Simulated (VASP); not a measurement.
# MgH12Cl2O6 (P1) in VASP: a series of runs

The runs below take MgH12Cl2O6 through single point, with r2SCAN.

All numbers are computed with VASP 6.6.1; they aren't measurements. Logs are shortened: lines on timing, memory, paths and dates and some standing lists are left out, and cuts for length are marked.

**1. The cell of the first run**

The typed cell holds 21 atoms: a = 6.240 Å, b = 6.240 Å, c = 6.232 Å, α = 93.17°, β = 93.17°, γ = 71.41°.

**2. Single point, r2SCAN**

Input file POSCAR:

```
MgH12Cl2O6
1.0
    5.0673120000     -3.6419370000      0.0000000000
    5.0673120000      3.6419370000      0.0000000000
   -0.4238410000      0.0000000000      6.2175640000
Mg H Cl O
1 12 2 6
Direct
    0.0019336468     -0.0072922129     -0.0121591028
    0.2700837798      0.2257392456      0.2823935548
    0.7711008066      0.8013319720      0.7241099569
    0.2169459126      0.3112363959      0.0433288664
    0.7291240446      0.7632542341      0.9653298301
    0.3029118087      0.7303217282      0.2888269425
    0.7332156418      0.2528943183      0.3306117959
    0.6443521647      0.2557951962      0.7291119159
    0.2229214931      0.7099974639      0.6988267431
    0.0335646919      0.7195458058      0.3205113771
    0.6425450518      0.0577463581      0.2757993323
    0.8681368029      0.3272707747      0.6943716221
    0.3275488930      0.9182235806      0.6823733539
    0.3365295973      0.3161558237      0.6048510317
    0.6918724477      0.6861062854      0.4014433949
    0.2059525766      0.1946399153      0.1371437431
    0.8342180402      0.8100550742      0.8744903953
    0.1482662054      0.7441029813      0.2234637231
    0.7142421415      0.1562698317      0.2023300444
    0.8014442570      0.2487713250      0.7914996934
    0.2449606031      0.8476069422      0.7733575400
```

Input file INCAR.step1:

```
  ALGO = Normal
  EDIFF = 1E-4
  ENCUT = 520
  GGA = PE
  ISMEAR = -1
  LASPH = T
  LCHARG = F
  LREAL = Auto
  LWAVE = T
  NBANDS = 48
  NELM = 80
  PREC = Accurate
  SIGMA = 0.05
```

Input file INCAR.step2:

```
  ALGO = Normal
  EDIFF = 1E-7
  ENCUT = 520
  ISIF = 2
  ISMEAR = -1
  ISTART = 1
  LASPH = T
  LCHARG = F
  LMIXTAU = T
  LREAL = Auto
  LWAVE = F
  METAGGA = R2SCAN
  NBANDS = 48
  NELM = 80
  PREC = Accurate
  SIGMA = 0.05
```

Input file KPOINTS:

```
k-points
0
Gamma
  2 2 2
```

Potentials or basis: VASP PAW PBE potentials, release 64 (Mg, H, Cl, O).

Run with:

```sh
$ cat potpaw_PBE.64/Mg/POTCAR potpaw_PBE.64/H/POTCAR potpaw_PBE.64/Cl/POTCAR potpaw_PBE.64/O/POTCAR > POTCAR
$ cp INCAR.step1 INCAR
$ mpirun -np 1 vasp_std > vasp.out
$ cp INCAR.step2 INCAR
$ mpirun -np 1 vasp_std > vasp.out
```

OUTCAR:

```text
EDIFF = 1E-7
   ENCUT = 520
   ISIF = 2
   ISMEAR = -1
   ISTART = 1
   LASPH = T
   LREAL = Auto
   METAGGA = R2SCAN
   NELM = 80
   PREC = Accurate

 ion  position               nearest neighbor table
   1  0.002  0.993  0.988-  17 1.87  21 2.03  20 2.09  18 2.14  16 2.20  19 2.24
   2  0.270  0.226  0.282-  16 1.00
   3  0.771  0.801  0.724-  17 1.00
   4  0.217  0.311  0.043-  16 0.98
   5  0.729  0.763  0.965-  17 1.01
   6  0.303  0.730  0.289-  18 1.01
   7  0.733  0.253  0.331-  19 1.00
   8  0.644  0.256  0.729-  20 1.02
   9  0.223  0.710  0.699-  21 1.00
  10  0.034  0.720  0.321-  18 1.01
  11  0.643  0.058  0.276-  19 1.01
  12  0.868  0.327  0.694-  20 0.98
  13  0.328  0.918  0.682-  21 0.99
  14  0.337  0.316  0.605-
  15  0.692  0.686  0.401-
  16  0.206  0.195  0.137-   4 0.98   2 1.00   1 2.20
  17  0.834  0.810  0.874-   3 1.00   5 1.01   1 1.87
  18  0.148  0.744  0.223-   6 1.01  10 1.01   1 2.14
  19  0.714  0.156  0.202-   7 1.00  11 1.01   1 2.24
  20  0.801  0.249  0.791-  12 0.98   8 1.02   1 2.09
  21  0.245  0.848  0.773-  13 0.99   9 1.00   1 2.03

  LATTYP: Found a base centered monoclinic cell.
 ALAT       =    10.1346240000
 B/A-ratio  =     0.7187118141
 C/A-ratio  =     0.6149210394
 COS(beta)  =    -0.0680105007

  Lattice vectors:

 A1 = (   5.0673120000,  -3.6419370000,   0.0000000000)
 A2 = (   5.0673120000,   3.6419370000,   0.0000000000)
 A3 = (  -0.4238410000,   0.0000000000,   6.2175640000)

Analysis of symmetry for initial positions (statically):
=====================================================================
 Subroutine PRICEL returns:
 Original cell was already a primitive cell.

 Routine SETGRP: Setting up the symmetry group for a
 base centered monoclinic supercell.

 Subroutine GETGRP returns: Found  1 space group operations
 (whereof  1 operations were pure point group operations)
 out of a pool of  4 trial point group operations.

The static configuration has the point symmetry C_1 .

Analysis of symmetry for dynamics (positions and initial velocities):
=====================================================================
 Subroutine PRICEL returns:
 Original cell was already a primitive cell.

 Routine SETGRP: Setting up the symmetry group for a
 base centered monoclinic supercell.

 Subroutine GETGRP returns: Found  1 space group operations
 (whereof  1 operations were pure point group operations)
 out of a pool of  4 trial point group operations.

The dynamic configuration has the point symmetry C_1 .

 Subroutine INISYM returns: Found  1 space group operations
 (whereof  1 operations are pure point group operations),
 and found     1 'primitive' translations

----------------------------------------------------------------------------------------

                                     Primitive cell

  volume of cell :     229.4882

  direct lattice vectors                    reciprocal lattice vectors
     5.067312000 -3.641937000  0.000000000     0.098671643 -0.137289580  0.006726282
     5.067312000  3.641937000  0.000000000     0.098671643  0.137289580  0.006726282
    -0.423841000  0.000000000  6.217564000     0.000000000  0.000000000  0.160834693

  length of vectors
     6.240300956  6.240300956  6.231993524     0.169203323  0.169203323  0.160834693

  position of ions in fractional coordinates (direct lattice)
     0.001933647  0.992707787  0.987840897
     0.270083780  0.225739246  0.282393555
     0.771100807  0.801331972  0.724109957
     0.216945913  0.311236396  0.043328866
     0.729124045  0.763254234  0.965329830
     0.302911809  0.730321728  0.288826943
[... 13 lines left out ...]
     0.801444257  0.248771325  0.791499693
     0.244960603  0.847606942  0.773357540

  ion indices of the primitive-cell ions
   primitive index   ion index
                 1           1
                 2           2
                 3           3
                 4           4
                 5           5
                 6           6
[... 13 lines left out ...]
                20          20
                21          21

----------------------------------------------------------------------------------------

 KPOINTS: k-points

Automatic generation of k-mesh.
 Grid dimensions read from file:
 generate k-points for:    2    2    2

 Generating k-lattice:

  Cartesian coordinates                     Fractional coordinates (reciprocal lattice)
     0.049335821 -0.068644790  0.003363141     0.500000000  0.000000000  0.000000000
     0.049335821  0.068644790  0.003363141     0.000000000  0.500000000  0.000000000
     0.000000000  0.000000000  0.080417347     0.000000000  0.000000000  0.500000000

  Length of vectors
     0.084601662  0.084601662  0.080417347

  Shift w.r.t. Gamma in fractional coordinates (k-lattice)
     0.000000000  0.000000000  0.000000000

 Subroutine IBZKPT returns following result:
 ===========================================

 Found      8 irreducible k-points:

 Following reciprocal coordinates:
            Coordinates               Weight
  0.000000  0.000000  0.000000      1.000000
  0.500000 -0.000000 -0.000000      1.000000
 -0.000000  0.500000 -0.000000      1.000000
  0.500000  0.500000 -0.000000      1.000000
  0.000000  0.000000  0.500000      1.000000
  0.500000 -0.000000  0.500000      1.000000
 -0.000000  0.500000  0.500000      1.000000
  0.500000  0.500000  0.500000      1.000000
   k-points           NKPTS =      8   k-points in BZ     NKDIM =      8   number of bands    NBANDS=     48
   number of dos      NEDOS =    301   number of ions     NIONS =     21
   total plane-waves  NPLWV = 110592
   dimension x,y,z NGX =    48 NGY =   48 NGZ =   48
   dimension x,y,z NGXF=    96 NGYF=   96 NGZF=   96
   ions per type =               1  12   2   6
   NGX,Y,Z   is equivalent  to a cutoff of  12.79, 12.79, 12.80 a.u.
   NGXF,Y,Z  is equivalent  to a cutoff of  25.58, 25.58, 25.61 a.u.
 SYSTEM =  unknown system
   PREC   = accura    normal or accurate (medium, high low for compatibility)
   ISTART =      1    job   : 0-new  1-cont  2-samecut
   ICHARG =      0    charge: 1-file 2-atom 10-const
   ISPIN  =      1    spin polarized calculation?
   LNONCOLLINEAR =      F non collinear calculations
   LSORBIT =      F    spin-orbit coupling
   LASPH  =      T    aspherical Exc in radial PAW
   ENCUT  =  520.0 eV  38.22 Ry    6.18 a.u.  11.60 11.60 11.59*2*pi/ulx,y,z
   NELM   =     80;   NELMIN=  2; NELMDL=  0     # of ELM steps
   EDIFF  = 0.1E-06   stopping-criterion for ELM
   LREAL  =      T    real-space projection
   EDIFFG = 0.1E-05   stopping-criterion for IOM
   NSW    =      0    number of steps for IOM
   IBRION =     -1    ionic relax: 0-MD 1-quasi-New 2-CG
   NFREE  =      0    steps in history (QN), initial steepest desc. (CG)
   ISIF   =      2    stress and relaxation
   ISYM   =      2    0-nonsym 1-usesym 2-fastsym
   POTIM  = 0.5000    time-step for ionic-motion
   TEBEG  =    0.0;   TEEND  =   0.0 temperature during run
   PSTRESS=    0.0 pullay stress
   NELECT =      64.0000    total number of electrons
   NUPDOWN=      -1.0000    fix difference up-down
   EMIN   =  10.00;   EMAX   =-10.00  energy-range for DOS
   EFERMI =   0.00;   METHOD = LEGACY
   ISMEAR =    -1;   SIGMA  =   0.05  broadening in eV -4-tet -1-fermi 0-gaus
   EFERMI_NEDOS =   21; number of points for ismear=-14 and -15
   IALGO  =     38    algorithm
   IMIX   =      4    mixing-type and parameters
     AMIX     =   0.40;   BMIX     =  1.00
     AMIX_MAG =   1.60;   BMIX_MAG =  1.00
  volume/ion in A,a.u.               =      10.93        73.75
  Fermi-wavevector in a.u.,A,eV,Ry     =   1.069584  2.021220 15.565187  1.144009
  Thomas-Fermi vector in A             =   2.205267
   LORBIT       =      0    0 simple, 1 ext, 2 COOP (PROOUT), +10 PAW based schemes
   METAGGA = R2SCAN    functional components
   LHFCALC =     F    Hartree Fock is set to
   AEXX    =    0.0000 exact exchange contribution
   IVDW    =     0    specifies the selected vdW correction
   LEPSILON=     F    determine dielectric tensor
   LRPA    =     F    only Hartree local field effects (RPA)
 non-spin polarized calculation
  energy-cutoff  :      520.00
  volume of cell :      229.49
 maximum number of plane-waves:      6194
 NGX is ok and might be reduce to    48
   NGX = 23   NGY = 23   NGZ = 23

 number of electron      64.0000003 magnetization

 Free energy of the ion-electron system (eV)
  ---------------------------------------------------
  ext. energy  EPLUGINS =         0.00000000
  ---------------------------------------------------
  free energy    TOTEN  =      -118.42817149 eV

  energy without entropy =     -118.42817149  energy(sigma->0) =     -118.42817149

 E-fermi :  -1.2893     XC(G=0):  -8.1210

 val. band max:       -2.4650310681   @ k =   0.0000   0.0000   0.0000
 cond. band min:       2.5272493585   @ k =   0.0000   0.0000   0.0000
 fundamental gap:      4.9922804267
 Fermi energy:        -1.2892791305

 k-point     1 :       0.0000    0.0000    0.0000
  band No.  band energies     occupation
      1     -23.0694      2.00000
      2     -22.7356      2.00000
      3     -22.4215      2.00000
      4     -22.2354      2.00000
      5     -22.1719      2.00000
      6     -22.1177      2.00000
[... 36 lines left out ...]
     43       8.2587      0.00000
     44       8.4826      0.00000

 k-point     2 :       0.5000   -0.0000   -0.0000
  band No.  band energies     occupation
      1     -23.0456      2.00000
      2     -22.7605      2.00000
      3     -22.3450      2.00000
      4     -22.3255      2.00000
      5     -22.1748      2.00000
      6     -22.1024      2.00000
[... 36 lines left out ...]
     43       8.1953      0.00000
     44       8.5837      0.00000

 k-point     3 :      -0.0000    0.5000   -0.0000
  band No.  band energies     occupation
      1     -23.0602      2.00000
      2     -22.7344      2.00000
      3     -22.4079      2.00000
      4     -22.2336      2.00000
      5     -22.1936      2.00000
      6     -22.1243      2.00000
[... 224 lines left out ...]
     43       8.1802      0.00000
     44       8.6930      0.00000

 k-point     8 :       0.5000    0.5000    0.5000
  band No.  band energies     occupation
      1     -23.0329      2.00000
      2     -22.7558      2.00000
      3     -22.3409      2.00000
      4     -22.2886      2.00000
      5     -22.1924      2.00000
      6     -22.1453      2.00000
[... 36 lines left out ...]
     43       7.8772      0.00000
     44       8.2762      0.00000
 [bands above 44 left out]

------------------------ aborting loop because EDIFF is reached ----------------------------------------

  FORCE on cell =-STRESS in cart. coord.  units (eV):
  Direction    XX          YY          ZZ          XY          YZ          ZX
  --------------------------------------------------------------------------------------
  -------------------------------------------------------------------------------------
  Total       -7.2316135     -4.7502670     -6.4585453      1.9625864      0.2218728      1.8596301
  in kB      -50.4876846    -33.1641043    -45.0904906     13.7018448      1.5490101     12.9830526
  external PRESSURE =     -42.9140932 kB  Pullay stress =       0.0000000 kB

 VOLUME and BASIS-vectors are now :
 -----------------------------------------------------------------------------
  energy-cutoff  :      520.00
  volume of cell :      229.49
      direct lattice vectors                 reciprocal lattice vectors
     5.067312000 -3.641937000  0.000000000     0.098671643 -0.137289580  0.006726282
     5.067312000  3.641937000  0.000000000     0.098671643  0.137289580  0.006726282
    -0.423841000  0.000000000  6.217564000     0.000000000  0.000000000  0.160834693

 POSITION                                       TOTAL-FORCE (eV/Angst)
 -----------------------------------------------------------------------------------
      4.62147      3.60834      6.14196         1.668084      0.555036      1.331966
      2.39280     -0.16150      1.75580        -0.486581      0.370664     -0.706647
      7.66110      0.11010      4.50220         0.232921     -0.307978      0.492106
      2.65810      0.34340      0.26940        -0.197585     -0.285477      0.440684
      7.15320      0.12430      6.00200         1.284803     -0.522644     -0.775812
      5.11330      1.55660      1.79580        -1.289088      0.773786     -0.106896
[... 13 lines left out ...]
      4.98630     -2.01280      4.92120         0.349085      0.067936     -0.835007
      5.20860      2.19480      4.80840        -0.053390     -0.292588     -0.807468
 -----------------------------------------------------------------------------------
    total drift:                               -0.005250     -0.002172      0.006516

  FREE ENERGIE OF THE ION-ELECTRON SYSTEM (eV)
  ---------------------------------------------------
  free  energy   TOTEN  =      -118.4281714889 eV

  energy  without entropy=     -118.4281714889  energy(sigma->0) =     -118.42817149
```

Run time: 4.2 min. Hardware: 1 thread of Intel Xeon 6975P-C (Granite Rapids), shared host; peak memory 0.36 GiB.

What came out:

| Property | Result |
| --- | --- |
| Free energy | -118.4282 eV |
| Pressure | -4.3 GPa |
| Largest force | 3.565 eV/Å |
| Band gap on the k mesh | 4.99 eV, direct |

Forces on the atoms (eV/Å):
```
Mg   1.668  0.555  1.332
H   -0.487  0.371 -0.707
H    0.233 -0.308  0.492
H   -0.198 -0.285  0.441
H    1.285 -0.523 -0.776
H   -1.289  0.774 -0.107
H   -0.126 -0.100 -1.345
H    0.953 -0.463  0.457
H    1.047 -0.047  0.331
H    1.250 -0.888 -0.604
H    0.958 -0.179 -0.917
H   -0.640  0.126  0.427
H   -0.914  0.090  0.445
Cl  -0.304  0.136  0.062
Cl   0.121  0.155  0.051
O    0.128  0.143 -0.173
O   -3.497  0.598 -0.350
O    0.141  0.198  0.459
O   -0.625 -0.126  2.124
O    0.349  0.068 -0.835
O   -0.053 -0.293 -0.807
```

Stress tensor (GPa, compression positive):
```
-5.05  1.37  1.30
 1.37 -3.32  0.15
 1.30  0.15 -4.51
```

Caveat: the k points lie up to 0.53 Å⁻¹ apart; the PAW data sets were made with another functional, which shifts forces and pressure a little.

**3. Single point, r2SCAN**

Input file POSCAR:

```
MgH12Cl2O6
1.0
    5.0673120000     -3.6419370000      0.0000000000
    5.0673120000      3.6419370000      0.0000000000
   -0.4238410000      0.0000000000      6.2175640000
Mg H Cl O
1 12 2 6
Direct
    0.0124625006      0.0136981068     -0.0038600326
    0.1786108831      0.2030758862      0.3140940729
    0.8035111712      0.7702596350      0.6891444945
    0.2132026935      0.3234462260      0.1164764850
    0.7621418122      0.7083242970      0.9043734813
    0.2780245872      0.6909916430      0.2892772797
    0.6542028783      0.2509010090      0.2910142943
    0.6155203888      0.2605993674      0.8202891036
    0.3478177880      0.7049079848      0.7436513721
   -0.0043083442      0.7080323690      0.2915932992
    0.6499661986      0.0174181891      0.2775685140
    0.7830943398      0.3652397750      0.7162290569
    0.2996116267      0.9748017796      0.7008532602
    0.3578380062      0.3148389098      0.5944771940
    0.7046458514      0.6936077692      0.4220624026
    0.2006269189      0.1830263948      0.1611241959
    0.8517487659      0.7939498529      0.8384473405
    0.1234489728      0.7445470313      0.2199092764
    0.6782419202      0.1307859922      0.1731707144
    0.7762927496      0.2492380532      0.8080495834
    0.2386214908      0.8603236235      0.7587698333
```

Input file INCAR.step1:

```
SYSTEM = MgH12Cl2O6
PREC = Accurate ; ENCUT = 520
ISMEAR = -1 ; SIGMA = 0.05
LREAL = Auto ; LASPH = .True.
NELM = 60 ; NBANDS = 48
GGA = PE ; ALGO = Normal
EDIFF = 1E-4 ; LWAVE = .True.
LCHARG = .False.
```

Input file INCAR.step2:

```
SYSTEM = MgH12Cl2O6
PREC = Accurate ; ENCUT = 520
EDIFF = 1E-6 ; ISMEAR = -1
SIGMA = 0.05 ; LREAL = Auto
LASPH = .True. ; NELM = 60
ALGO = Normal ; ISIF = 2
LWAVE = .False. ; LCHARG = .True.
METAGGA = R2SCAN ; LMIXTAU = .True.
LELF = .True. ; LVHAR = .True.
NBANDS = 48 ; ISTART = 1
```

Input file KPOINTS:

```
regular mesh
0
Gamma
  2 2 2
  0 0 0
```

Potentials or basis: VASP PAW PBE potentials, release 64 (Mg, H, Cl, O).

Run with:

```sh
$ cat potpaw_PBE.64/Mg/POTCAR potpaw_PBE.64/H/POTCAR potpaw_PBE.64/Cl/POTCAR potpaw_PBE.64/O/POTCAR > POTCAR
$ cp INCAR.step1 INCAR
$ mpirun -np 1 vasp_std > vasp.out
$ cp INCAR.step2 INCAR
$ mpirun -np 1 vasp_std > vasp.out
```

Wall time 3.7 min (1 thread of Intel Xeon 6975P-C (Granite Rapids), shared host); peak memory 0.36 GiB.

Results (log left out):

```yaml
Free_energy: -117.6331 eV
Pressure: -2.5 GPa
Largest_force: 3.365 eV/Å
Band_gap_on_the_k_mesh: 4.49 eV, indirect (least direct gap 4.52 eV)
```

Forces in eV/Å, atoms in the order of the input:
```
Mg  -1.360  0.045 -0.155
H    0.407 -0.079  0.627
H    0.711  0.041 -0.677
H    0.344  0.073 -0.082
H    1.713 -0.032  0.114
H   -1.047  1.110  0.018
H    0.091 -0.225 -1.212
H    0.421 -0.394 -0.473
H    0.163  1.226 -0.183
H    1.398 -0.911 -0.018
H    1.078  0.184 -1.902
H    0.078  0.119 -0.415
H   -0.766 -0.674  0.163
Cl  -0.595  0.540  0.153
Cl  -0.587 -0.027 -0.917
O   -0.932  0.255 -0.807
O   -2.212 -0.024  1.692
O    0.027 -0.051 -0.005
O   -0.765 -0.392  3.253
O    0.661 -0.552  0.877
O    1.175 -0.234 -0.054
```

Stress tensor (GPa, compression positive):
```
-4.31 -0.22  2.12
-0.22 -3.19 -0.48
 2.12 -0.48  0.02
```

Levels at points of the mesh, in eV from the valence-band top:
| k point | band 29 | band 30 | band 31 | band 32 | band 33 | band 34 | band 35 | band 36 |
| --- | --- | --- | --- | --- | --- | --- | --- | --- |
| (0.00, 0.00, 0.00) | -0.75 | -0.43 | -0.39 | -0.03 | 4.49 | 7.27 | 7.46 | 7.99 |
| (0.50, 0.00, 0.00) | -0.78 | -0.40 | -0.38 | -0.16 | 5.78 | 6.25 | 7.45 | 8.04 |
| (0.00, 0.50, 0.00) | -0.78 | -0.49 | -0.36 | -0.09 | 5.80 | 6.33 | 7.61 | 8.16 |
| (0.50, 0.50, 0.00) | -0.74 | -0.58 | -0.39 | -0.02 | 6.30 | 6.75 | 7.34 | 8.19 |
| (0.00, 0.00, 0.50) | -0.81 | -0.56 | -0.37 | 0.00 | 5.82 | 5.98 | 7.74 | 8.10 |
| (0.50, 0.00, 0.50) | -0.82 | -0.38 | -0.34 | -0.11 | 6.48 | 6.75 | 7.14 | 7.31 |
| (0.00, 0.50, 0.50) | -0.82 | -0.46 | -0.42 | -0.06 | 6.50 | 7.06 | 7.25 | 7.34 |
| (0.50, 0.50, 0.50) | -0.78 | -0.53 | -0.38 | -0.03 | 6.45 | 7.31 | 7.41 | 8.09 |

Caveat: the k points lie up to 0.53 Å⁻¹ apart; the PAW data sets were made with another functional, which shifts forces and pressure a little. A k mesh can miss the band edges.

(Part 1 of 2 ends here.)
